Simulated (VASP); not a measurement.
# TaTi3 (I4/mmm) in VASP: further runs

The runs below take TaTi3 through single point, with PBEsol.

Everything below comes from runs of VASP 6.6.1. Logs are shortened: lines on timing, memory, paths and dates and some standing lists are left out, and cuts for length are marked.

### Step 1. The cell of the first run

Symmetry: I4/mmm, No. 139, tetragonal system. The conventional cell has a = 3.969 Å, b = 3.969 Å, c = 8.737 Å, α = 90.00°, β = 90.00°, γ = 90.00°. Ta (site symmetry 4/mmm) has 12 Ti at 2.81 to 2.95 Å within 3.7 Å. Ti (site symmetry 4/mmm) has 4 Ta at 2.81 Å and 8 Ti at 2.95 Å within 3.7 Å. Ti (site symmetry -4m2) has 8 Ti at 2.81 to 2.95 Å and 4 Ta at 2.95 Å within 3.7 Å.

### Step 2. Single point, PBEsol (17.20 Å³/atom)

File INCAR:

```
ALGO = Fast
EDIFF = 1E-6
ENCUT = 520
GGA = PS
ISIF = 2
ISMEAR = -1
LASPH = T
LCHARG = F
LREAL = F
LWAVE = F
NBANDS = 32
NELM = 100
PREC = Accurate
SIGMA = 0.05
```

File KPOINTS:

```
k-points
0
Gamma
  9 9 9
```

File POSCAR:

```
TaTi3
1.0
   -1.9844561060      1.9844561060      4.3684455804
    1.9844561060     -1.9844561060      4.3684455804
    1.9844561060      1.9844561060     -4.3684455804
Ta Ti
1 3
Direct
    0.0000000000      0.0000000000      0.0000000000
    0.5000000000      0.5000000000      0.0000000000
    0.2500000000      0.7500000000      0.5000000000
    0.7500000000      0.2500000000      0.5000000000
```

Potentials or basis: VASP PAW PBE potentials, release 64 (Ta_pv, Ti_sv).

The run is started by

```
$ cat potpaw_PBE.64/Ta_pv/POTCAR potpaw_PBE.64/Ti_sv/POTCAR > POTCAR
$ mpirun -np 1 vasp_std > vasp.out
```

OUTCAR:

```text
EDIFF = 1E-6
   ENCUT = 520
   GGA = PS
   ISIF = 2
   ISMEAR = -1
   LASPH = T
   LREAL = F
   NELM = 100
   PREC = Accurate

 ion  position               nearest neighbor table
   1  0.000  0.000  0.000-   2 2.81   2 2.81   2 2.81   2 2.81   4 2.95   3 2.95   4 2.95   3 2.95
                             4 2.95   4 2.95   3 2.95   3 2.95
   2  0.500  0.500  0.000-   1 2.81   1 2.81   1 2.81   1 2.81
   3  0.250  0.750  0.500-   4 2.81   4 2.81   4 2.81   4 2.81   1 2.95   1 2.95   1 2.95   1 2.95

   4  0.750  0.250  0.500-   3 2.81   3 2.81   3 2.81   3 2.81   1 2.95   1 2.95   1 2.95   1 2.95

  LATTYP: Found a body centered tetragonal cell.
 ALAT       =     3.9689122120
 C/A-ratio  =     2.2013314213

  Lattice vectors:

 A1 = (  -1.9844561060,   1.9844561060,   4.3684455804)
 A2 = (   1.9844561060,  -1.9844561060,   4.3684455804)
 A3 = (   1.9844561060,   1.9844561060,  -4.3684455804)

Analysis of symmetry for initial positions (statically):
=====================================================================
 Subroutine PRICEL returns:
 Original cell was already a primitive cell.

 Routine SETGRP: Setting up the symmetry group for a
 body centered tetragonal supercell.

 Subroutine GETGRP returns: Found 16 space group operations
 (whereof 16 operations were pure point group operations)
 out of a pool of 16 trial point group operations.

The static configuration has the point symmetry D_4h.

Analysis of symmetry for dynamics (positions and initial velocities):
=====================================================================
 Subroutine PRICEL returns:
 Original cell was already a primitive cell.

 Routine SETGRP: Setting up the symmetry group for a
 body centered tetragonal supercell.

 Subroutine GETGRP returns: Found 16 space group operations
 (whereof 16 operations were pure point group operations)
 out of a pool of 16 trial point group operations.

The dynamic configuration has the point symmetry D_4h.

 Subroutine INISYM returns: Found 16 space group operations
 (whereof 16 operations are pure point group operations),
 and found     1 'primitive' translations

----------------------------------------------------------------------------------------

                                     Primitive cell

  volume of cell :      68.8129

  direct lattice vectors                    reciprocal lattice vectors
    -1.984456106  1.984456106  4.368445580     0.000000000  0.251958206  0.114457189
     1.984456106 -1.984456106  4.368445580     0.251958206  0.000000000  0.114457189
     1.984456106  1.984456106 -4.368445580     0.251958206  0.251958206  0.000000000

  length of vectors
     5.192248921  5.192248921  5.192248921     0.276737033  0.276737033  0.356322712

  position of ions in fractional coordinates (direct lattice)
     0.000000000  0.000000000  0.000000000
     0.500000000  0.500000000  0.000000000
     0.250000000  0.750000000  0.500000000
     0.750000000  0.250000000  0.500000000

  ion indices of the primitive-cell ions
   primitive index   ion index
                 1           1
                 2           2
                 3           3
                 4           4

----------------------------------------------------------------------------------------

 KPOINTS: k-points

Automatic generation of k-mesh.
 Grid dimensions read from file:
 generate k-points for:    9    9    9

 Generating k-lattice:

  Cartesian coordinates                     Fractional coordinates (reciprocal lattice)
     0.000000000  0.027995356  0.012717465     0.111111111  0.000000000  0.000000000
     0.027995356  0.000000000  0.012717465     0.000000000  0.111111111  0.000000000
     0.027995356  0.027995356  0.000000000     0.000000000  0.000000000  0.111111111

  Length of vectors
     0.030748559  0.030748559  0.039591412

  Shift w.r.t. Gamma in fractional coordinates (k-lattice)
     0.000000000  0.000000000  0.000000000

 Subroutine IBZKPT returns following result:
 ===========================================

 Found     75 irreducible k-points:

[... 48 lines left out ...]
      2     -48.6447      2.00000
      3     -48.6254      2.00000
      4     -26.3033      2.00000
      5     -26.3033      2.00000
      6     -26.2753      2.00000
[... 24 lines left out ...]
     31      10.0088      0.00000
     32      10.7394      0.00000

 k-point     2 :       0.1111    0.0000    0.0000
  band No.  band energies     occupation
      1     -48.7809      2.00000
      2     -48.6484      2.00000
      3     -48.6263      2.00000
      4     -26.3022      2.00000
      5     -26.2971      2.00000
      6     -26.2697      2.00000
[... 24 lines left out ...]
     31      10.1485      0.00000
     32      10.6529      0.00000

 k-point     3 :       0.2222    0.0000    0.0000
  band No.  band energies     occupation
      1     -48.7675      2.00000
      2     -48.6592      2.00000
      3     -48.6288      2.00000
      4     -26.2983      2.00000
      5     -26.2808      2.00000
      6     -26.2554      2.00000
[... 24 lines left out ...]
     31      10.3347      0.00000
     32      10.5238      0.00000

 k-point     4 :       0.3333    0.0000    0.0000
  band No.  band energies     occupation
      1     -48.7475      2.00000
      2     -48.6763      2.00000
      3     -48.6316      2.00000
      4     -26.2920      2.00000
      5     -26.2614      2.00000
      6     -26.2383      2.00000
[... 24 lines left out ...]
     31      10.1153      0.00000
     32      10.6384      0.00000

 k-point     5 :       0.4444    0.0000    0.0000
  band No.  band energies     occupation
      1     -48.7239      2.00000
      2     -48.6979      2.00000
      3     -48.6335      2.00000
      4     -26.2870      2.00000
      5     -26.2483      2.00000
      6     -26.2260      2.00000
[... 584 lines left out ...]
     31       9.6800      0.00000
     32      10.5566      0.00000

 k-point    22 :      -0.4444    0.3333   -0.0000
  band No.  band energies     occupation
      1     -48.7151      2.00000
      2     -48.7004      2.00000
      3     -48.6379      2.00000
      4     -26.3861      2.00000
      5     -26.3225      2.00000
      6     -26.2442      2.00000
[... 24 lines left out ...]
     31       9.7871      0.00000
     32      10.0713      0.00000

 k-point    23 :      -0.3333    0.3333    0.0000
  band No.  band energies     occupation
      1     -48.7287      2.00000
      2     -48.6904      2.00000
      3     -48.6347      2.00000
      4     -26.3837      2.00000
      5     -26.2879      2.00000
      6     -26.2483      2.00000
[... 24 lines left out ...]
     31       9.7101      0.00000
     32      10.1342      0.00000

 k-point    24 :       0.4444    0.4444   -0.0000
  band No.  band energies     occupation
      1     -48.7075      2.00000
      2     -48.7040      2.00000
      3     -48.6414      2.00000
      4     -26.3980      2.00000
      5     -26.3597      2.00000
      6     -26.2440      2.00000
[... 24 lines left out ...]
     31       9.6750      0.00000
     32      10.3397      0.00000

 [... further k-points ...]
[... 5 lines left out ...]
  --------------------------------------------------------------------------------------
  -------------------------------------------------------------------------------------
  Total       -0.9634739     -0.9634739     -1.1759478      0.0000000      0.0000000      0.0000000
  in kB      -22.4326531    -22.4326531    -27.3797012      0.0000000      0.0000000      0.0000000
  external PRESSURE =     -24.0816691 kB  Pullay stress =       0.0000000 kB

 VOLUME and BASIS-vectors are now :
 -----------------------------------------------------------------------------
  energy-cutoff  :      520.00
  volume of cell :       68.81
      direct lattice vectors                 reciprocal lattice vectors
    -1.984456106  1.984456106  4.368445580     0.000000000  0.251958206  0.114457189
     1.984456106 -1.984456106  4.368445580     0.251958206  0.000000000  0.114457189
     1.984456106  1.984456106 -4.368445580     0.251958206  0.251958206  0.000000000

 POSITION                                       TOTAL-FORCE (eV/Angst)
 -----------------------------------------------------------------------------------
      0.00000      0.00000      0.00000         0.000000      0.000000      0.000000
      0.00000      0.00000      4.36845         0.000000      0.000000      0.000000
      1.98446     -0.00000      2.18422         0.000000     -0.000000      0.000000
     -0.00000      1.98446      2.18422        -0.000000      0.000000     -0.000000
 -----------------------------------------------------------------------------------
    total drift:                               -0.000000     -0.000000      0.000000

  FREE ENERGIE OF THE ION-ELECTRON SYSTEM (eV)
  ---------------------------------------------------
  free  energy   TOTEN  =       -37.2063040317 eV

  energy  without entropy=      -37.1501268784  energy(sigma->0) =      -37.17821546
```

Wall time 5.5 min (1 thread of Intel Xeon 6975P-C (Granite Rapids), shared host); peak memory 0.34 GiB.

What came out:

| Property | Result |
| --- | --- |
| Free energy | -37.2063 eV |
| Pressure | -2.4 GPa |
| Band gap on the k mesh | zero (an odd number of electrons rules out a gap without spin polarisation) |

Stress tensor (GPa, compression positive):
```
-2.24  0.00  0.00
 0.00 -2.24  0.00
 0.00  0.00 -2.74
```

Caveat: the PAW data sets were made with another functional, which shifts forces and pressure a little; spin-orbit coupling is left out, which moves the levels of the heavy elements.

### Step 3. Single point, PBEsol

This run uses another cell than the first one, of 17.55 Å³/atom.

File INCAR:

```
SYSTEM = TaTi3
ALGO = Fast
EDIFF = 1E-7
ENCUT = 520
GGA = PS
ISIF = 2
ISMEAR = -1
LASPH = .True.
LCHARG = .False.
LREAL = .False.
LWAVE = .False.
NBANDS = 32
NELM = 60
PREC = Accurate
SIGMA = 0.05
```

File KPOINTS:

```
k-points
0
Gamma
  9 9 9
  0 0 0
```

File POSCAR:

```
TaTi3
1.0
   -1.9978650000      1.9978650000      4.3979630000
    1.9978650000     -1.9978650000      4.3979630000
    1.9978650000      1.9978650000     -4.3979630000
Ta Ti
1 3
Direct
    0.0000000000      0.0000000000      0.0000000000
    0.5000000000      0.5000000000      0.0000000000
    0.2500000000      0.7500000000      0.5000000000
    0.7500000000      0.2500000000      0.5000000000
```

Potentials or basis: VASP PAW PBE potentials, release 64 (Ta_pv, Ti_sv).

The run is started by

```
$ cat potpaw_PBE.64/Ta_pv/POTCAR potpaw_PBE.64/Ti_sv/POTCAR > POTCAR
$ mpirun -np 1 vasp_std > vasp.out
```

Run time: 7.5 min. Hardware: 1 thread of Intel Xeon 6975P-C (Granite Rapids), shared host; peak memory 0.35 GiB.

It converged, with:

```yaml
Free_energy: -37.1748 eV
Pressure: -4.9 GPa
Band_gap_on_the_k_mesh: zero (an odd number of electrons rules out a gap without spin polarisation)
```

Stress tensor (GPa, compression positive):
```
-4.65  0.00  0.00
 0.00 -4.65  0.00
 0.00  0.00 -5.35
```

Levels at points of the mesh, in eV from the Fermi level:
```csv
k point,band 22,band 23,band 24,band 25,band 26,band 27
"(0.00, 0.00, 0.00)",-0.66,-0.26,-0.26,0.26,1.16,1.16
```

Caveat: the cell stands under tension; the PAW data sets were made with another functional, which shifts forces and pressure a little; spin-orbit coupling is left out, which moves the levels of the heavy elements.

### Step 4. Single point, PBEsol (17.55 Å³/atom)

This run uses another cell than the first one, of 17.55 Å³/atom.

File INCAR:

```
ALGO = Fast ; EDIFF = 1E-7
ENCUT = 520 ; GGA = PS
ISIF = 2 ; ISMEAR = -1
LASPH = T ; LCHARG = F
LREAL = F ; LWAVE = F
NBANDS = 32 ; NELM = 100
PREC = Accurate ; SIGMA = 0.05
```

File KPOINTS:

```
k-points
0
Gamma
  9 9 9
```

POSCAR is that of step 3.

The run is started by

```
$ cat potpaw_PBE.64/Ta_pv/POTCAR potpaw_PBE.64/Ti_sv/POTCAR > POTCAR
$ mpirun -np 1 vasp_std > vasp.out
```

It took 7.5 min on 1 thread of Intel Xeon 6975P-C (Granite Rapids), shared host; peak memory 0.34 GiB.

The run converged. Its results:

```yaml
Free_energy: -37.1748 eV
Pressure: -4.9 GPa
Band_gap_on_the_k_mesh: zero (an odd number of electrons rules out a gap without spin polarisation)
```

Stress tensor (GPa, compression positive):
```
-4.65  0.00  0.00
 0.00 -4.65  0.00
 0.00  0.00 -5.35
```

Levels at points of the mesh, in eV from the Fermi level:
```
           k point  band 22  band 23  band 24  band 25  band 26  band 27
(0.00, 0.00, 0.00)    -0.66    -0.26    -0.26     0.26     1.16     1.16
```

Caveat: the cell stands under tension; the PAW data sets were made with another functional, which shifts forces and pressure a little; spin-orbit coupling is left out, which moves the levels of the heavy elements.

### Step 5. Single point, PBEsol (17.91 Å³/atom)

This run uses another cell than the first one, of 17.91 Å³/atom.

File INCAR:

```
SYSTEM = TaTi3
PREC = Accurate
ENCUT = 520
EDIFF = 1E-7
ISMEAR = -1
SIGMA = 0.05
LREAL = .FALSE.
LASPH = .TRUE.
NELM = 100
ALGO = Fast
ISIF = 2
LWAVE = .FALSE.
LCHARG = .FALSE.
GGA = PS
NBANDS = 32
```

File KPOINTS:

```
regular mesh
0
G
  9 9 9
  0 0 0
```

File POSCAR:

```
TaTi3
1.0
   -2.0110962796      2.0110962796      4.4270894316
    2.0110962796     -2.0110962796      4.4270894316
    2.0110962796      2.0110962796     -4.4270894316
Ta Ti
1 3
Direct
    0.0000000000      0.0000000000      0.0000000000
    0.5000000000      0.5000000000      0.0000000000
    0.2500000000      0.7500000000      0.5000000000
    0.7500000000      0.2500000000      0.5000000000
```

The run is started by

```
$ cat potpaw_PBE.64/Ta_pv/POTCAR potpaw_PBE.64/Ti_sv/POTCAR > POTCAR
$ mpirun -np 1 vasp_std > vasp.out
```

Run time: 7 min. Hardware: 1 thread of Intel Xeon 6975P-C (Granite Rapids), shared host; peak memory 0.34 GiB.

The run converged. Its results:

* Free energy: -37.1226 eV
* Pressure: -7.1 GPa
* Band gap on the k mesh: zero (an odd number of electrons rules out a gap without spin polarisation)

Stress tensor (GPa, compression positive):
```
-6.80  0.00  0.00
 0.00 -6.80  0.00
 0.00  0.00 -7.70
```

Levels at points of the mesh, in eV from the Fermi level:
| k point | band 20 | band 21 | band 22 | band 23 | band 24 | band 25 | band 26 | band 27 |
| --- | --- | --- | --- | --- | --- | --- | --- | --- |
| (0.00, 0.00, 0.00) | -1.68 | -0.64 | -0.64 | -0.25 | -0.25 | 0.26 | 1.14 | 1.14 |

Caveat: the cell stands under tension; the PAW data sets were made with another functional, which shifts forces and pressure a little; spin-orbit coupling is left out, which moves the levels of the heavy elements.

### Step 6. Single point, PBEsol (18.26 Å³/atom)

This run uses another cell than the first one, of 18.26 Å³/atom.

File INCAR:

```
SYSTEM = TaTi3
PREC = Accurate ; ENCUT = 520
EDIFF = 1E-6 ; ISMEAR = -1
SIGMA = 0.05 ; LREAL = .False.
LASPH = .True. ; NELM = 60
ALGO = Fast ; ISIF = 2
LWAVE = .False. ; LCHARG = .True.
GGA = PS ; LELF = .True.
LVHAR = .True. ; NBANDS = 32
```

File KPOINTS:

```
regular mesh
0
Gamma
  9 9 9
  0 0 0
```

File POSCAR:

```
TaTi3
1.0
   -2.0241557123      2.0241557123      4.4558375711
    2.0241557123     -2.0241557123      4.4558375711
    2.0241557123      2.0241557123     -4.4558375711
Ta Ti
1 3
Direct
    0.0000000000      0.0000000000      0.0000000000
    0.5000000000      0.5000000000      0.0000000000
    0.2500000000      0.7500000000      0.5000000000
    0.7500000000      0.2500000000      0.5000000000
```

Potentials or basis: VASP PAW PBE potentials, release 64 (Ta_pv, Ti_sv).

The run is started by

```
$ cat potpaw_PBE.64/Ta_pv/POTCAR potpaw_PBE.64/Ti_sv/POTCAR > POTCAR
$ mpirun -np 1 vasp_std > vasp.out
```

Wall time 5.6 min (1 thread of Intel Xeon 6975P-C (Granite Rapids), shared host); peak memory 0.35 GiB.

Results (log left out):

| Item | Value |
| --- | --- |
| Free energy | -37.0515 eV |
| Pressure | -9.1 GPa |
| Band gap on the k mesh | zero (an odd number of electrons rules out a gap without spin polarisation) |

Stress tensor (GPa, compression positive):
```
-8.79  0.00  0.00
 0.00 -8.79  0.00
 0.00  0.00 -9.85
```

Levels at points of the mesh, in eV from the Fermi level:
| k point | band 22 | band 23 | band 24 | band 25 | band 26 | band 27 |
| --- | --- | --- | --- | --- | --- | --- |
| (0.00, 0.00, 0.00) | -0.63 | -0.24 | -0.24 | 0.26 | 1.12 | 1.12 |

Caveat: the cell stands under tension; the PAW data sets were made with another functional, which shifts forces and pressure a little; spin-orbit coupling is left out, which moves the levels of the heavy elements.

### Step 7. Single point, PBEsol (18.61 Å³/atom)

This run uses another cell than the first one, of 18.61 Å³/atom.

File INCAR:

```
  PREC = Accurate
  ENCUT = 520
  EDIFF = 1E-6
  ISMEAR = -1
  SIGMA = 0.05
  LREAL = F
  LASPH = T
  NELM = 60
  ALGO = Fast
  ISIF = 2
  LWAVE = F
  LCHARG = F
  GGA = PS
  NBANDS = 32
```

File KPOINTS:

```
regular mesh
0
Gamma
  9 9 9
```

File POSCAR:

```
TaTi3
1.0
   -2.0370487715      2.0370487715      4.4842194673
    2.0370487715     -2.0370487715      4.4842194673
    2.0370487715      2.0370487715     -4.4842194673
Ta Ti
1 3
Direct
    0.0000000000      0.0000000000      0.0000000000
    0.5000000000      0.5000000000      0.0000000000
    0.2500000000      0.7500000000      0.5000000000
    0.7500000000      0.2500000000      0.5000000000
```

The run is started by

```
$ cat potpaw_PBE.64/Ta_pv/POTCAR potpaw_PBE.64/Ti_sv/POTCAR > POTCAR
$ mpirun -np 1 vasp_std > vasp.out
```

Wall time 5.6 min (1 thread of Intel Xeon 6975P-C (Granite Rapids), shared host); peak memory 0.35 GiB.

The run converged. Its results:

```yaml
Free_energy: -36.9632 eV
Pressure: -10.9 GPa
Band_gap_on_the_k_mesh: zero (an odd number of electrons rules out a gap without spin polarisation)
```

Stress tensor (GPa, compression positive):
```
-10.55   0.00   0.00
  0.00 -10.55   0.00
  0.00   0.00 -11.75
```

Levels at points of the mesh, in eV from the Fermi level:
```tsv
k point	band 20	band 21	band 22	band 23	band 24	band 25	band 26	band 27
(0.00, 0.00, 0.00)	-1.58	-0.61	-0.61	-0.24	-0.24	0.26	1.10	1.10
```

Caveat: the cell stands under tension; the PAW data sets were made with another functional, which shifts forces and pressure a little; spin-orbit coupling is left out, which moves the levels of the heavy elements.

### Step 8. The runs side by side

```csv
cell,further INCAR settings,gap on the mesh (eV),pressure (GPa)
"a = 5.192 Å, angles 135.1, 135.1, 65.4°, 4 atoms",ALGO = Fast; EDIFF = 1e-06; NBANDS = 32,none,-2.4
"a = 5.227 Å, angles 135.1, 135.1, 65.4°, 4 atoms",ALGO = Fast; EDIFF = 1e-07; NBANDS = 32,none,-4.9
"a = 5.262 Å, angles 135.1, 135.1, 65.4°, 4 atoms",ALGO = Fast; EDIFF = 1e-07; NBANDS = 32,none,-7.1
"a = 5.296 Å, angles 135.1, 135.1, 65.4°, 4 atoms",ALGO = Fast; EDIFF = 1e-06; NBANDS = 32,none,-9.1
"a = 5.330 Å, angles 135.1, 135.1, 65.4°, 4 atoms",ALGO = Fast; EDIFF = 1e-06; NBANDS = 32,none,-10.9
```

Alike in all rows: task single point; level PBEsol; potentials or basis VASP PAW PBE potentials, release 64 (Ta_pv, Ti_sv); no spin polarisation; k mesh 9 × 9 × 9; cutoff (eV) 520; smearing fermi-dirac 0.05 eV.

Caveats: the PAW data sets were made with another functional, which shifts forces and pressure a little; spin-orbit coupling is left out, which moves the levels of the heavy elements; the cell stands under tension (at least some runs).

Absolute energies hang on the potentials; compare differences alone.
